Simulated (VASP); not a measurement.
# PbO: binding between layers

PbO, P4/nmm (no. 129), 4 atoms in the cell. PBEsol with D3; PAW potentials Pb_d, O (PBE set).

## Input

INCAR:
```
PREC = Accurate
ENCUT = 520
EDIFF = 1E-6
ISMEAR = 0
SIGMA = 0.02
LREAL = False
LASPH = True
GGA_COMPAT = False
ALGO = Normal
NELM = 150
ISIF = 2
LWAVE = False
LCHARG = False
GGA = PS
IVDW = 11
KPAR = 4
```

KPOINTS.step1:
```
k-points
0
Gamma
  5 5 5
```

KPOINTS.step4:
```
k-points
0
Gamma
  5 5 4
```

KPOINTS.step10:
```
k-points
0
Gamma
  5 5 3
```

KPOINTS.step11:
```
k-points
0
Gamma
  5 5 2
```

POSCAR.step1:
```
PbO
1.0
    3.9900000000      0.0000000000      0.0000000000
    0.0000000000      3.9900000000      0.0000000000
    0.0000000000      0.0000000000      4.5600000000
Pb O
2 2
Direct
    0.5000000000      0.0000000000      0.7363157890
    0.0000000000      0.5000000000      0.2636842110
    0.5000000000      0.5000000000      0.0000000000
    0.0000000000      0.0000000000      0.0000000000
```

POSCAR.step2:
```
PbO
1.0
    3.9900000000      0.0000000000      0.0000000000
    0.0000000000      3.9900000000      0.0000000000
    0.0000000000      0.0000000000      4.7100000000
Pb O
2 2
Direct
    0.5000000000      0.0000000000      0.7447133760
    0.0000000000      0.5000000000      0.2552866240
    0.5000000000      0.5000000000      0.0000000000
    0.0000000000      0.0000000000      0.0000000000
```

POSCAR.step3:
```
PbO
1.0
    3.9900000000      0.0000000000      0.0000000000
    0.0000000000      3.9900000000      0.0000000000
    0.0000000000      0.0000000000      4.8600000000
Pb O
2 2
Direct
    0.5000000000      0.0000000000      0.7525925930
    0.0000000000      0.5000000000      0.2474074070
    0.5000000000      0.5000000000      0.0000000000
    0.0000000000      0.0000000000      0.0000000000
```

POSCAR.step4:
```
PbO
1.0
    3.9900000000      0.0000000000      0.0000000000
    0.0000000000      3.9900000000      0.0000000000
    0.0000000000      0.0000000000      5.0100000000
Pb O
2 2
Direct
    0.5000000000      0.0000000000      0.7600000000
    0.0000000000      0.5000000000      0.2400000000
    0.5000000000      0.5000000000      0.0000000000
    0.0000000000      0.0000000000      0.0000000000
```

POSCAR.step5:
```
PbO
1.0
    3.9900000000      0.0000000000      0.0000000000
    0.0000000000      3.9900000000      0.0000000000
    0.0000000000      0.0000000000      5.1600000000
Pb O
2 2
Direct
    0.5000000000      0.0000000000      0.7669767440
    0.0000000000      0.5000000000      0.2330232560
    0.5000000000      0.5000000000      0.0000000000
    0.0000000000      0.0000000000      0.0000000000
```

POSCAR.step6:
```
PbO
1.0
    3.9900000000      0.0000000000      0.0000000000
    0.0000000000      3.9900000000      0.0000000000
    0.0000000000      0.0000000000      5.3100000000
Pb O
2 2
Direct
    0.5000000000      0.0000000000      0.7735593220
    0.0000000000      0.5000000000      0.2264406780
    0.5000000000      0.5000000000      0.0000000000
    0.0000000000      0.0000000000      0.0000000000
```

POSCAR.step7:
```
PbO
1.0
    3.9900000000      0.0000000000      0.0000000000
    0.0000000000      3.9900000000      0.0000000000
    0.0000000000      0.0000000000      5.5100000000
Pb O
2 2
Direct
    0.5000000000      0.0000000000      0.7817785840
    0.0000000000      0.5000000000      0.2182214160
    0.5000000000      0.5000000000      0.0000000000
    0.0000000000      0.0000000000      0.0000000000
```

POSCAR.step8:
```
PbO
1.0
    3.9900000000      0.0000000000      0.0000000000
    0.0000000000      3.9900000000      0.0000000000
    0.0000000000      0.0000000000      5.8100000000
Pb O
2 2
Direct
    0.5000000000      0.0000000000      0.7930464720
    0.0000000000      0.5000000000      0.2069535280
    0.5000000000      0.5000000000      0.0000000000
    0.0000000000      0.0000000000      0.0000000000
```

POSCAR.step9:
```
PbO
1.0
    3.9900000000      0.0000000000      0.0000000000
    0.0000000000      3.9900000000      0.0000000000
    0.0000000000      0.0000000000      6.2100000000
Pb O
2 2
Direct
    0.5000000000      0.0000000000      0.8063768120
    0.0000000000      0.5000000000      0.1936231880
    0.5000000000      0.5000000000      0.0000000000
    0.0000000000      0.0000000000      0.0000000000
```

POSCAR.step10:
```
PbO
1.0
    3.9900000000      0.0000000000      0.0000000000
    0.0000000000      3.9900000000      0.0000000000
    0.0000000000      0.0000000000      8.0100000000
Pb O
2 2
Direct
    0.5000000000      0.0000000000      0.8498876400
    0.0000000000      0.5000000000      0.1501123600
    0.5000000000      0.5000000000      0.0000000000
    0.0000000000      0.0000000000      0.0000000000
```

POSCAR.step11:
```
PbO
1.0
    3.9900000000      0.0000000000      0.0000000000
    0.0000000000      3.9900000000      0.0000000000
    0.0000000000      0.0000000000     13.0100000000
Pb O
2 2
Direct
    0.5000000000      0.0000000000      0.9075787860
    0.0000000000      0.5000000000      0.0924212140
    0.5000000000      0.5000000000      0.0000000000
    0.0000000000      0.0000000000      0.0000000000
```

Commands (each step's output is kept before the next begins):
```
cat potpaw_PBE.64/Pb_d/POTCAR potpaw_PBE.64/O/POTCAR > POTCAR
cp KPOINTS.step1 KPOINTS
cp POSCAR.step1 POSCAR
mpirun -np 4 vasp_std > vasp.out
rm WAVECAR CHG
cp POSCAR.step2 POSCAR
mpirun -np 4 vasp_std > vasp.out
rm WAVECAR CHG
cp POSCAR.step3 POSCAR
mpirun -np 4 vasp_std > vasp.out
rm WAVECAR CHG
cp KPOINTS.step4 KPOINTS
cp POSCAR.step4 POSCAR
mpirun -np 4 vasp_std > vasp.out
rm WAVECAR CHG
cp POSCAR.step5 POSCAR
mpirun -np 4 vasp_std > vasp.out
rm WAVECAR CHG
cp POSCAR.step6 POSCAR
mpirun -np 4 vasp_std > vasp.out
rm WAVECAR CHG
cp POSCAR.step7 POSCAR
mpirun -np 4 vasp_std > vasp.out
rm WAVECAR CHG
cp POSCAR.step8 POSCAR
mpirun -np 4 vasp_std > vasp.out
rm WAVECAR CHG
cp POSCAR.step9 POSCAR
mpirun -np 4 vasp_std > vasp.out
rm WAVECAR CHG
cp KPOINTS.step10 KPOINTS
cp POSCAR.step10 POSCAR
mpirun -np 4 vasp_std > vasp.out
rm WAVECAR CHG
cp KPOINTS.step11 KPOINTS
cp POSCAR.step11 POSCAR
mpirun -np 4 vasp_std > vasp.out
```

## Result

- Binding energy, rigid layers (meV/Å²): 26
- Best gap between layers (Å): 2.5

Rigid layers pulled apart:

| Gap (Å) | Energy (meV/Å² a gap) | Dispersion term (eV/cell) |
|---|---|---|
| 2.16 | -23.74 | -0.5291 |
| 2.31 | -25.13 | -0.5072 |
| 2.46 | -25.54 | -0.4874 |
| 2.61 | -25.21 | -0.4697 |
| 2.76 | -24.40 | -0.4543 |
| 2.91 | -23.28 | -0.4412 |
| 3.11 | -21.54 | -0.4269 |
| 3.41 | -18.80 | -0.4104 |
| 3.81 | -15.18 | -0.3891 |
| 5.61 | -3.85 | -0.2779 |
| 10.61 | 0.00 | -0.2211 |

VASP 6.6.1 took 249 s on 4 cores (Intel Xeon 6975P-C (Granite Rapids)), a shared host.
